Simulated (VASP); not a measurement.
# Si (Fd-3m) in VASP: a series of runs

Runs on Si. Level: PBEsol. Tasks: single point, relaxation of cell and atoms.

All numbers are computed with VASP 6.6.1; they aren't measurements. Logs are shortened: lines on timing, memory, paths and dates and some standing lists are left out, and cuts for length are marked.

## Step 1: The cell of the first run

It takes space group Fd-3m (No. 227, cubic). The conventional cell has a = 5.434 Å, b = 5.434 Å, c = 5.434 Å, α = 90.00°, β = 90.00°, γ = 90.00°. Si (site symmetry -43m) has 4 Si at 2.35 Å within 3.1 Å.

## Step 2: Single point, PBEsol

File INCAR:

```
SYSTEM = Si
PREC = Accurate ; ENCUT = 500
EDIFF = 1E-6 ; ISMEAR = -1
SIGMA = 0.05 ; LREAL = .FALSE.
LASPH = .TRUE. ; NELM = 120
ALGO = Normal ; ISIF = 2
LWAVE = .FALSE. ; LCHARG = .FALSE.
GGA = PS ; NBANDS = 11
GGA_COMPAT = .FALSE.
```

File KPOINTS:

```
Automatic mesh
0
G
  7 7 7
  0 0 0
```

File POSCAR:

```
Si
1.0
    0.0000000000      2.7170285568      2.7170285568
    2.7170285568      0.0000000000      2.7170285568
    2.7170285568      2.7170285568      0.0000000000
Si
2
Direct
    0.7500000000      0.7500000000      0.7500000000
    0.5000000000      0.5000000000      0.5000000000
```

Potentials or basis: VASP PAW PBE potentials, release 64 (Si).

The run is started by

```sh
$ cat potpaw_PBE.64/Si/POTCAR > POTCAR
$ mpirun -np 1 vasp_std > vasp.out
```

OUTCAR:

```text
SYSTEM = Si
   PREC = Accurate
   ENCUT = 500
   EDIFF = 1E-6
   ISMEAR = -1
   LREAL = .FALSE.
   LASPH = .TRUE.
   NELM = 120
   ISIF = 2
   GGA = PS

 ion  position               nearest neighbor table
   1  0.750  0.750  0.750-   2 2.35   2 2.35   2 2.35   2 2.35
   2  0.500  0.500  0.500-   1 2.35   1 2.35   1 2.35   1 2.35

  LATTYP: Found a face centered cubic cell.
 ALAT       =     5.4340571136

  Lattice vectors:

 A1 = (   0.0000000000,   2.7170285568,   2.7170285568)
 A2 = (   2.7170285568,   0.0000000000,   2.7170285568)
 A3 = (   2.7170285568,   2.7170285568,   0.0000000000)

Analysis of symmetry for initial positions (statically):
=====================================================================
 Subroutine PRICEL returns:
 Original cell was already a primitive cell.

 Routine SETGRP: Setting up the symmetry group for a
 face centered cubic supercell.

 Subroutine GETGRP returns: Found 48 space group operations
 (whereof 24 operations were pure point group operations)
 out of a pool of 48 trial point group operations.

The static configuration has the point symmetry T_d .
 The point group associated with its full space group is O_h .

Analysis of symmetry for dynamics (positions and initial velocities):
=====================================================================
 Subroutine PRICEL returns:
 Original cell was already a primitive cell.

 Routine SETGRP: Setting up the symmetry group for a
 face centered cubic supercell.

 Subroutine GETGRP returns: Found 48 space group operations
 (whereof 24 operations were pure point group operations)
 out of a pool of 48 trial point group operations.

The dynamic configuration has the point symmetry T_d .
 The point group associated with its full space group is O_h .

 Subroutine INISYM returns: Found 48 space group operations
 (whereof 24 operations are pure point group operations),
 and found     1 'primitive' translations

----------------------------------------------------------------------------------------

                                     Primitive cell

  volume of cell :      40.1155

  direct lattice vectors                    reciprocal lattice vectors
     0.000000000  2.717028557  2.717028557    -0.184024566  0.184024566  0.184024566
     2.717028557  0.000000000  2.717028557     0.184024566 -0.184024566  0.184024566
     2.717028557  2.717028557  0.000000000     0.184024566  0.184024566 -0.184024566

  length of vectors
     3.842458634  3.842458634  3.842458634     0.318739898  0.318739898  0.318739898

  position of ions in fractional coordinates (direct lattice)
     0.750000000  0.750000000  0.750000000
     0.500000000  0.500000000  0.500000000

  ion indices of the primitive-cell ions
   primitive index   ion index
                 1           1
                 2           2

----------------------------------------------------------------------------------------

 KPOINTS: Automatic mesh

Automatic generation of k-mesh.
 Grid dimensions read from file:
 generate k-points for:    7    7    7

 Generating k-lattice:

  Cartesian coordinates                     Fractional coordinates (reciprocal lattice)
    -0.026289224  0.026289224  0.026289224     0.142857143  0.000000000  0.000000000
     0.026289224 -0.026289224  0.026289224     0.000000000  0.142857143  0.000000000
     0.026289224  0.026289224 -0.026289224     0.000000000  0.000000000  0.142857143

  Length of vectors
     0.045534271  0.045534271  0.045534271

  Shift w.r.t. Gamma in fractional coordinates (k-lattice)
     0.000000000  0.000000000  0.000000000

 Subroutine IBZKPT returns following result:
 ===========================================

 Found     20 irreducible k-points:

 Following reciprocal coordinates:
            Coordinates               Weight
  0.000000  0.000000  0.000000      1.000000
  0.142857  0.000000  0.000000      8.000000
  0.285714  0.000000  0.000000      8.000000
  0.428571  0.000000  0.000000      8.000000
  0.142857  0.142857  0.000000      6.000000
  0.285714  0.142857  0.000000     24.000000
[... 12 lines left out ...]
 -0.428571  0.428571  0.142857     24.000000
 -0.285714  0.428571  0.142857     24.000000
   k-points           NKPTS =     20   k-points in BZ     NKDIM =     20   number of bands    NBANDS=     11
   number of dos      NEDOS =    301   number of ions     NIONS =      2
   total plane-waves  NPLWV =  21952
   dimension x,y,z NGX =    28 NGY =   28 NGZ =   28
   dimension x,y,z NGXF=    56 NGYF=   56 NGZF=   56
   ions per type =               2
   NGX,Y,Z   is equivalent  to a cutoff of  12.11, 12.11, 12.11 a.u.
   NGXF,Y,Z  is equivalent  to a cutoff of  24.23, 24.23, 24.23 a.u.
 SYSTEM =  Si
   PREC   = accura    normal or accurate (medium, high low for compatibility)
   ISTART =      0    job   : 0-new  1-cont  2-samecut
   ICHARG =      2    charge: 1-file 2-atom 10-const
   ISPIN  =      1    spin polarized calculation?
   LNONCOLLINEAR =      F non collinear calculations
   LSORBIT =      F    spin-orbit coupling
   LASPH  =      T    aspherical Exc in radial PAW
   ENCUT  =  500.0 eV  36.75 Ry    6.06 a.u.   7.01  7.01  7.01*2*pi/ulx,y,z
   NELM   =    120;   NELMIN=  2; NELMDL= -5     # of ELM steps
   EDIFF  = 0.1E-05   stopping-criterion for ELM
   LREAL  =      F    real-space projection
   EDIFFG = 0.1E-04   stopping-criterion for IOM
   NSW    =      0    number of steps for IOM
   IBRION =     -1    ionic relax: 0-MD 1-quasi-New 2-CG
   NFREE  =      0    steps in history (QN), initial steepest desc. (CG)
   ISIF   =      2    stress and relaxation
   ISYM   =      2    0-nonsym 1-usesym 2-fastsym
   POTIM  = 0.5000    time-step for ionic-motion
   TEBEG  =    0.0;   TEEND  =   0.0 temperature during run
   PSTRESS=    0.0 pullay stress
   NELECT =       8.0000    total number of electrons
   NUPDOWN=      -1.0000    fix difference up-down
   EMIN   =  10.00;   EMAX   =-10.00  energy-range for DOS
   EFERMI =   0.00;   METHOD = LEGACY
   ISMEAR =    -1;   SIGMA  =   0.05  broadening in eV -4-tet -1-fermi 0-gaus
   EFERMI_NEDOS =   21; number of points for ismear=-14 and -15
   IALGO  =     38    algorithm
   IMIX   =      4    mixing-type and parameters
     AMIX     =   0.40;   BMIX     =  1.00
     AMIX_MAG =   1.60;   BMIX_MAG =  1.00
  volume/ion in A,a.u.               =      20.06       135.36
  Fermi-wavevector in a.u.,A,eV,Ry     =   0.956461  1.807449 12.446851  0.914818
  Thomas-Fermi vector in A             =   2.085391
   LORBIT       =      0    0 simple, 1 ext, 2 COOP (PROOUT), +10 PAW based schemes
   GGA     = PS    functional components
   LHFCALC =     F    Hartree Fock is set to
   AEXX    =    0.0000 exact exchange contribution
   IVDW    =     0    specifies the selected vdW correction
   LEPSILON=     F    determine dielectric tensor
   LRPA    =     F    only Hartree local field effects (RPA)
 non-spin polarized calculation
  energy-cutoff  :      500.00
  volume of cell :       40.12
 maximum number of plane-waves:      1029
   NGX = 13   NGY = 13   NGZ = 13

 number of electron       8.0000001 magnetization

 Free energy of the ion-electron system (eV)
  ---------------------------------------------------
  ext. energy  EPLUGINS =         0.00000000
  ---------------------------------------------------
  free energy    TOTEN  =       -11.48317361 eV

  energy without entropy =      -11.48303138  energy(sigma->0) =      -11.48310249

 E-fermi :   5.9862     XC(G=0):  -9.5449

 val. band max:        5.7749028390   @ k =   0.0000   0.0000   0.0000
 cond. band min:       6.2326143161   @ k =   0.4286   0.4286   0.0000
 fundamental gap:      0.4577114771
 Fermi energy:         5.9862400808

 k-point     1 :       0.0000    0.0000    0.0000
  band No.  band energies     occupation
      1      -6.2036      2.00000
      2       5.7749      1.97122
      3       5.7749      1.97122
      4       5.7749      1.97122
      5       8.2898      0.00000
      6       8.2898      0.00000
      7       8.2898      0.00000
      8       9.0779      0.00000
      9      13.4604      0.00000
     10      13.4604      0.00000
     11      13.4761      0.00000

 k-point     2 :       0.1429    0.0000    0.0000
  band No.  band energies     occupation
      1      -5.9368      2.00000
      2       3.8276      2.00000
      3       5.4139      1.99998
      4       5.4139      1.99998
      5       8.1502      0.00000
      6       8.8147      0.00000
      7       8.8147      0.00000
      8      10.7405      0.00000
      9      12.8760      0.00000
     10      12.8760      0.00000
     11      14.4575      0.00000

 k-point     3 :       0.2857    0.0000    0.0000
  band No.  band energies     occupation
      1      -5.1674      2.00000
      2       1.1969      2.00000
      3       4.8969      2.00000
      4       4.8969      2.00000
      5       7.6029      0.00000
      6       9.2560      0.00000
      7       9.2560      0.00000
      8      13.1299      0.00000
      9      13.1653      0.00000
     10      13.1653      0.00000
     11      14.4718      0.00000

 k-point     4 :       0.4286    0.0000    0.0000
  band No.  band energies     occupation
      1      -4.1179      2.00000
      2      -0.8466      2.00000
      3       4.6090      2.00000
      4       4.6090      2.00000
      5       7.2752      0.00000
      6       9.0890      0.00000
      7       9.0890      0.00000
      8      13.3501      0.00000
      9      15.1969      0.00000
     10      15.1969      0.00000
     11      16.2105      0.00000
[... 183 lines left out ...]
 k-point    18 :      -0.4286    0.2857    0.1429
  band No.  band energies     occupation
      1      -3.4314      2.00000
      2      -0.6735      2.00000
      3       2.0457      2.00000
      4       3.4218      2.00000
      5       8.7564      0.00000
      6       9.1806      0.00000
      7      11.1668      0.00000
      8      12.3164      0.00000
      9      14.0338      0.00000
     10      15.6978      0.00000
     11      17.8302      0.00000

 k-point    19 :      -0.4286    0.4286    0.1429
  band No.  band energies     occupation
      1      -2.8913      2.00000
      2      -0.9761      2.00000
      3       2.1320      2.00000
      4       2.5478      2.00000
      5       7.8943      0.00000
      6       8.2516      0.00000
      7      11.8657      0.00000
      8      14.3863      0.00000
      9      14.8585      0.00000
     10      16.7828      0.00000
     11      18.1853      0.00000

 k-point    20 :      -0.2857    0.4286    0.1429
  band No.  band energies     occupation
      1      -2.4476      2.00000
      2      -1.3764      2.00000
      3       1.4784      2.00000
      4       2.6406      2.00000
      5       8.4192      0.00000
      6      10.5205      0.00000
      7      11.3657      0.00000
      8      11.4889      0.00000
      9      14.7975      0.00000
     10      15.9642      0.00000
     11      18.9098      0.00000

------------------------ aborting loop because EDIFF is reached ----------------------------------------

  FORCE on cell =-STRESS in cart. coord.  units (eV):
  Direction    XX          YY          ZZ          XY          YZ          ZX
  --------------------------------------------------------------------------------------
  -------------------------------------------------------------------------------------
  Total        0.0280187      0.0280187      0.0280187      0.0000000      0.0000000     -0.0000000
  in kB        1.1190416      1.1190416      1.1190416      0.0000000      0.0000000     -0.0000000
  external PRESSURE =       1.1190416 kB  Pullay stress =       0.0000000 kB

 VOLUME and BASIS-vectors are now :
 -----------------------------------------------------------------------------
  energy-cutoff  :      500.00
  volume of cell :       40.12
      direct lattice vectors                 reciprocal lattice vectors
     0.000000000  2.717028557  2.717028557    -0.184024566  0.184024566  0.184024566
     2.717028557  0.000000000  2.717028557     0.184024566 -0.184024566  0.184024566
     2.717028557  2.717028557  0.000000000     0.184024566  0.184024566 -0.184024566

 POSITION                                       TOTAL-FORCE (eV/Angst)
 -----------------------------------------------------------------------------------
      4.07554      4.07554      4.07554        -0.000000      0.000000      0.000000
      2.71703      2.71703      2.71703         0.000000     -0.000000     -0.000000
 -----------------------------------------------------------------------------------
    total drift:                                0.000000      0.000000     -0.000000

  FREE ENERGIE OF THE ION-ELECTRON SYSTEM (eV)
  ---------------------------------------------------
  free  energy   TOTEN  =       -11.4831736087 eV

  energy  without entropy=      -11.4830313794  energy(sigma->0) =      -11.48310249
```

It took 6.6 s on 1 thread of Intel Xeon Platinum 8488C (Sapphire Rapids), shared host; peak memory 0.14 GiB.

Results:

* Free energy: -11.4832 eV
* Pressure: 0.1 GPa
* Band gap on the k mesh: 0.46 eV (least direct gap 2.51 eV)

Caveat: the PAW data sets were made with another functional, which shifts forces and pressure a little; an odd mesh through Γ misses points on the zone boundary, where band edges can lie.

(Continued in part 2 of 2.)
